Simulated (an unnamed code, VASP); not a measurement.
**AgBr (Bromargyrite): VASP beside the unnamed code**

Wanted: the spread between two codes on one cell, functional and k mesh.

Method: plane waves, with VASP 6.6.1 beside it; band structure at HSE06, in the unnamed code.

### 1. Set-up

Symmetry: Fm-3m, No. 225, cubic system. Conventional cell: a = 5.774 Å, b = 5.774 Å, c = 5.774 Å, α = 90.00°, β = 90.00°, γ = 90.00°. Nearest to Ag lie 6 Br at 2.89 Å. Nearest to Br lie 6 Ag at 2.89 Å. Farther neighbours and most contacts between anions are not listed.

### 2. The unnamed code: band structure, HSE06

The unnamed code runs on its default PAW (the set named soft_2) files.

Levels along a path test the potential and the projectors away from the mesh points.

The input, input.yaml:

```yaml
crystal:
  lattice:
    - [0.0, 2.88725, 2.88725]
    - [2.88725, 0.0, 2.88725]
    - [2.88725, 2.88725, 0.0]
  atoms:
    - { symbol: Ag, position: [0.0, 0.0, 0.0] }
    - { symbol: Br, position: [0.5, 0.5, 0.5] }
hamiltonian:
  xc: { exchange: pbe, correlation: pbe, exx: { coeff: 0.25, omega: 0.2 } }
  pseudopotentials: { kind: paw }
kpoints:
  mp_grid: { grid: [4, 4, 4] }
  band_path:
    path:
      - [0.0, 0.0, 0.0]
      - [0.5, 0.0, 0.5]
      - [0.5, 0.22222, 0.72222]
      - [0.40278, 0.34722, 0.75]
      - [0.125, 0.125, 0.25]
      - [0.27778, 0.27778, 0.27778]
      - [0.5, 0.5, 0.5]
      - [0.55556, 0.38889, 0.55556]
      - [0.58333, 0.25, 0.66667]
      - [0.5, 0.30556, 0.69444]
      - [0.48611, 0.48611, 0.52778]
      - [0.625, 0.25, 0.625]
      - [0.5, 0.0, 0.5]
    npoints: 1
scf:
  occupations: { method: gaussian, width: 0.03 }
  n_extra_bands: 7
output:
  forces: true
  stress: true
  eigenvalues: true
  write_density: true
  write_potential: true
  elf: true
  volumetric_format: npy
```

The run is started by

```sh
$ dft run input.yaml --threads 4 --pin off --max-ram 9216MiB --backend cpu --events-out ev --progress --plain --runs-dir out
```

Numbers of over 12 decimals in the logs are rounded to 6 here.

Output:

```text
Warning: output.stress: scf.convergence.dr2_threshold = 1e-7 eV (the SCF's general default) is looser than the 2e-10 eV advised for a printed stress (1e-10 eV for each atom of the cell: 2). What an SCF threshold leaves in a stress goes as its square root, and in the free energy as the threshold itself, and one threshold admits the most on a small cell: [figures from the program's tests cut] Set scf.convergence.dr2_threshold to 2e-10 eV or tighter. The threshold is an SCF's pass mark: one that does not reach it within its budget of iterations ends unconverged, or closes short of it on a stop that the run arms, and scf.convergence.dr2_threshold's page says what that costs each kind of run
Warning: output.stress: scf.exx.energy_threshold = 1e-6 eV is looser than the 2e-8 eV advised for a stress under a hybrid functional (1e-8 eV for each atom of the cell: 2). Every SCF of the exchange loop can meet its threshold on dr2 while the loop round them stops early: no threshold on dr2 bounds what that leaves in the stress. Set scf.exx.energy_threshold to 2e-8 eV or tighter. The threshold is the loop's pass mark: a loop that does not reach it within its budget of cycles ends unconverged, and scf.exx.energy_threshold's page has the law
scf.n_extra_bands = 7 over 13 filled bands (N_el = 26.0): the run solves 20 bands
Engine: dft, aarch64-unknown-linux-gnu
Pseudopotentials: kind: paw
Pseudopotential: Ag, paw, valence charge 19, recommended cutoff 420 eV (normal), Ag.paw
Pseudopotential: Br, paw, valence charge 7, recommended cutoff 420 eV (normal), Br.paw
Functional definition: unnamed
  parameter a_1 = 0.25
  parameter omega_1 = 0.2/angstrom
  exchange = pbe_x + (-a_1)*pbe_x_sr(omega_1) + a_1*exact_x_sr(omega_1)
  correlation = pbe_c
Crystal: 2 atoms, lattice volume = 48.137 Å³
Basis set: ecut = 420 eV, 941 PW (Γ), exchange–correlation on 60×60×60 points (8 copies of the dense FFT grid, shifted against one another)
Bands: 20, of which v1, the nominal top of the filled ones, is band 13 counted from 1 (12 counted from 0)
Symmetry: 48 space group operations
Space group: Fm-3m (ITA 225), of the structure as read, at distance tolerance 3.6e-5 Å
k-points: 8 of 64
Non-local potential: Ag, projectors of the file, l = 0: 3, l = 1: 2, l = 2: 2, l = 3: 1
Non-local potential: Br, projectors of the file, l = 0: 2, l = 1: 2, l = 2: 2
PAW form: soft (Blöchl's): semilocal exchange-correlation on the pseudo side does not see the compensation charge
PAW frozen core: Ag, regenerated for the run's functional, and the local potential with it (the file was generated under x = pbe(κ = 0.804, μ = 0.219515), c = pbe(β = 0.066725))
PAW frozen core: Br, regenerated for the run's functional, and the local potential with it (the file was generated under x = pbe(κ = 0.804, μ = 0.219515), c = pbe(β = 0.066725))
PAW one-centre angular grid: Ag, 590 points (default); XC on 96 Gauss nodes
PAW one-centre angular grid: Br, 110 points (default); XC on 64 Gauss nodes
Initial density: superposition of atomic densities (neutral atoms: chi_scale 0, normalization atom), corrected by the library's trained network
Initial wavefunctions: pseudopotential atomic-orbital guess
Functional: x = pbe(κ = 0.804, μ = 0.219515), c = pbe(β = 0.066725), warm-up for x = pbe(κ = 0.804, μ = 0.219515) + 0.25 (exact − pbe) at short range (hse, ω = 0.2 Å⁻¹), c = pbe(β = 0.066725)
SCF iter   1: F=—  HF=-10374.332579 eV  |F-HF|=—  |Δ(HF+E_count)|=         —  Δρ=1.41e-3  dr2=7.44e-4  ethr=1.77e-3  ⟨swp⟩=10.0  Hψ=760  notcnv=0
preconditioner: auto → none  [insulator: Δε(μ)=0.655 eV  Ē_g=13.211 eV  σ=0.030 eV  W_gap=1.00  n_scr=14 (ndim 8)  ℏωp=22.7 eV  f_vac=0.025  D(μ)=0.00/eV (n_scr^D=0)]
iter 2 solved again at ethr=2.21e-7 eV; its pass at ethr=2.86e-6 eV (dr2=5.75e-5 eV) is discarded
SCF iter   2: F=—  HF=-10374.332686 eV  |F-HF|=—  |Δ(HF+E_count)|=   1.07e-4  Δρ=3.98e-4  dr2=5.75e-5  ethr=2.21e-7  ⟨swp⟩=2.2  Hψ=702  notcnv=0  defer=1
SCF iter   3: F=-10374.332696 eV  HF=-10374.332693 eV  |F-HF|=3.71e-6  |Δ(HF+E_count)|=   6.21e-6  Δρ=1.90e-4  dr2=1.08e-5  ethr=2.21e-7  ⟨swp⟩=3.0  Hψ=313  notcnv=0
SCF 1 stopped early in 3 iterations: F = -10374.332696 eV  dr2 = 1.08e-5
  greatest PAW one-centre occupation: 1.000 electrons in one spin orbital (limit 2), on the Ag atom at site 0 (counted from 0), in its partial waves of l = 0
Initial density: handed on by an earlier stage of this run
Initial wavefunctions: those handed on with the density
Functional: x = pbe(κ = 0.804, μ = 0.219515) + 0.25 (exact − pbe) at short range (hse, ω = 0.2 Å⁻¹), c = pbe(β = 0.066725)
Exchange kernel: α = 0.2500, screened, ω = 0.2000 Å⁻¹, Wigner–Seitz truncation, v(0) = 1106.4153 eV·Å³, q-mesh 4×4×4, nearest image of the exchange supercell L = 16.33 Å, pair-density grid 18×18×18, without the augmentation charges, whose exchange is taken in its separable form by FFT convolution over the k-point mesh (sized by the pseudopotential files, 24×24×24 at the most), smooth part of the exact exchange by density-matrix convolution
Frozen-core exchange: fock
SCF iter   1: F=—  HF=-10379.730453 eV  |F-HF|=—  |Δ(HF+E_count)|=         —  Δρ=9.19e-3  dr2=4.10e-2  ethr=4.16e-7  ⟨swp⟩=6.0  Hψ=751  notcnv=0
preconditioner: auto → none  [insulator: Δε(μ)=2.050 eV  Ē_g=15.271 eV  σ=0.030 eV  W_gap=1.00  n_scr=14 (ndim 8)  ℏωp=22.7 eV  f_vac=0.025  D(μ)=0.00/eV (n_scr^D=0)]
SCF iter   2: F=—  HF=-10379.719962 eV  |F-HF|=—  |Δ(HF+E_count)|=   1.05e-2  Δρ=3.75e-3  dr2=4.87e-3  ethr=4.16e-7  ⟨swp⟩=5.0  Hψ=530  notcnv=0
SCF iter   3: F=—  HF=-10379.727240 eV  |F-HF|=—  |Δ(HF+E_count)|=   7.28e-3  Δρ=2.10e-3  dr2=1.67e-3  ethr=4.16e-7  ⟨swp⟩=4.4  Hψ=469  notcnv=0
SCF iter   4: F=—  HF=-10379.726876 eV  |F-HF|=—  |Δ(HF+E_count)|=   3.64e-4  Δρ=7.96e-4  dr2=1.93e-4  ethr=4.16e-7  ⟨swp⟩=3.0  Hψ=344  notcnv=0
SCF iter   5: F=—  HF=-10379.727089 eV  |F-HF|=—  |Δ(HF+E_count)|=   2.13e-4  Δρ=3.56e-4  dr2=5.56e-5  ethr=4.16e-7  ⟨swp⟩=3.1  Hψ=319  notcnv=0
SCF iter   6: F=-10379.727073 eV  HF=-10379.727073 eV  |F-HF|=1.38e-7  |Δ(HF+E_count)|=   1.55e-5  Δρ=2.56e-5  dr2=2.40e-6  ethr=2.05e-7  ⟨swp⟩=3.0  Hψ=314  notcnv=0
SCF 2 stopped early in 6 iterations: F = -10379.727073 eV  dr2 = 2.40e-6
  greatest PAW one-centre occupation: 1.001 electrons in one spin orbital (limit 2), on the Ag atom at site 0 (counted from 0), in its partial waves of l = 1
hybrid outer 1: dexx = +9.598e-3 eV, tail = 2.03e-5 eV
Exchange kernel: α = 0.2500, screened, ω = 0.2000 Å⁻¹, Wigner–Seitz truncation, v(0) = 1106.4153 eV·Å³, q-mesh 4×4×4, nearest image of the exchange supercell L = 16.33 Å, pair-density grid 18×18×18, without the augmentation charges, whose exchange is taken in its separable form by FFT convolution over the k-point mesh (sized by the pseudopotential files, 24×24×24 at the most), smooth part of the exact exchange by density-matrix convolution
Frozen-core exchange: fock
SCF iter   1: F=—  HF=-10379.727365 eV  |F-HF|=—  |Δ(HF+E_count)|=         —  Δρ=5.22e-5  dr2=3.26e-7  ethr=3.90e-7  ⟨swp⟩=4.6  Hψ=454  notcnv=0
preconditioner: auto → none  [insulator: Δε(μ)=2.057 eV  Ē_g=15.179 eV  σ=0.030 eV  W_gap=1.00  n_scr=14 (ndim 8)  ℏωp=22.7 eV  f_vac=0.028  D(μ)=0.00/eV (n_scr^D=0)]
SCF iter   2: F=—  HF=-10379.727365 eV  |F-HF|=—  |Δ(HF+E_count)|=   1.22e-8  Δρ=1.65e-5  dr2=4.76e-8  ethr=1.22e-9  ⟨swp⟩=3.2  Hψ=328  notcnv=0
SCF iter   3: F=-10379.727365 eV  HF=-10379.727365 eV  |F-HF|=2.55e-11  |Δ(HF+E_count)|=   1.57e-8  Δρ=2.92e-6  dr2=1.01e-8  ethr=1.48e-10  ⟨swp⟩=3.1  Hψ=292  notcnv=0  defer=1
SCF 3 converged in 3 iterations: F = -10379.727365 eV  dr2 = 1.01e-8
  Residual-converged pass: ⟨swp⟩=3.0  Hψ=335  notcnv=0  max |occ|·‖R‖ = 2.3e-6 eV (tolerance 2.4e-6 eV)  dr2=1.02e-8  dr2_onsite=2.76e-10  max |Δocc| = 0.0e0
hybrid outer 2: dexx = +2.610e-7 eV, tail = 3.51e-8 eV, Δε = 1.44e-3 eV (about 5.81e-5 eV left of the loop's levels)
NSCF: frozen V_eff on 13 k-points
hybrid SCF converged: 2 outer / 9 inner (+3 warm-up), last move |dexx| = 2.61e-7 eV, tail = 3.51e-8 eV
Stability not checked: this state was not tested for a lower state beside it, because the functional holds exact exchange (a hybrid, or Hartree-Fock), whose exchange loop this test does not read (fock_operator; see scf.lower_state_search)
Free energy (F): -10379.727365 eV
Frozen-core exchange: fock
Harris-Foulkes:  -10379.727365 eV  (|F-HF|=2.55e-11)
Internal energy: -10379.727365 eV  (E = F + TS)
E sigma→0 (E₀):  -10379.727365 eV
Fermi energy:    8.021725 eV
--- Per-component energies (eV) ---
  E_band       = -424.966162
  E_kinetic    = 662.721638
  E_local      = -3358.151982  (includes V_loc(G=0)·N_el)
  E_nonlocal   = 155.233337
  E_hartree    = 1472.591994
  E_xc         = -353.841120
  E_vxc        = -266.653063  (∫ρ·V_xc dr)
  E_exx        = -93.958128  (= α·E_x^exact, valence–valence)
  E_paw        = -6158.179919  (= ΣΔE_a)
  E_vpaw       = -375.386820  (= ΣTr[D̂ρ^β])
  E_aug_tail   = 0.000312  (compensation charges beyond the density's cutoff)
  E_ewald      = -2705.201259
  E_core_change = -0.942241  (= ΣΔE_core)
  E_smearing   = -0.000000  (= −TS)
  E_closure    = 0.000001  (closes the sum)
  Σ components = -10379.727365   (vs F -10379.727365, Δ=-1.82e-12)
--- Forces (eV/Å), atoms counted from 1 ---
  atom   1  Ag    -0.00000000     0.00000000     0.00000000
  atom   2  Br     0.00000000    -0.00000000     0.00000000
  max |Σ_I F_I| component: 1.08e-30 eV/Å
--- Stress (GPa, compression-positive) ---
        1.382796       0.000000       0.000000
        0.000000       1.382796       0.000000
        0.000000       0.000000       1.382796
  P = ⅓ Tr σ = 1.3828 GPa (13.828 kbar)
--- Band table (eV; the first three rows and the last of 8) ---
  k-point 0: bands = [... 9 lower, 3.7171, 5.2297, 5.2297, 5.2297, 9.0500, 18.3368, 18.3368, 18.3368, ... 3 higher]
  k-point 1: bands = [... 9 lower, 3.8557, 4.4412, 6.2447, 6.2447, 11.2299, 15.6268, 16.7338, 16.7338, ... 3 higher]
  k-point 2: bands = [... 9 lower, 4.0038, 4.4942, 6.9926, 6.9926, 12.0372, 15.2386, 15.2386, 15.3139, ... 3 higher]
  k-point 7: bands = [... 9 lower, 4.1053, 4.4018, 4.4018, 5.4156, 12.2423, 15.6669, 16.0535, 16.0535, ... 3 higher]
```

It took 16 s on 4 threads of Arm Neoverse V2, shared host; peak memory 0.61 GiB.

(Continued in part 2 of 2.)

[Lines on the potential files, build, host, timing and source positions are cut from VASP's logs without a mark.]

[Logs are printed without paths, hosts, clocks, repeated set-up lines and the standing remarks that a program may print on its own settings, such as how far it seeks lower states.]

[Hosts, paths, dates, database ids (printed as entryN), source tags and the programs' standing remarks are cut or masked in the printed files.]
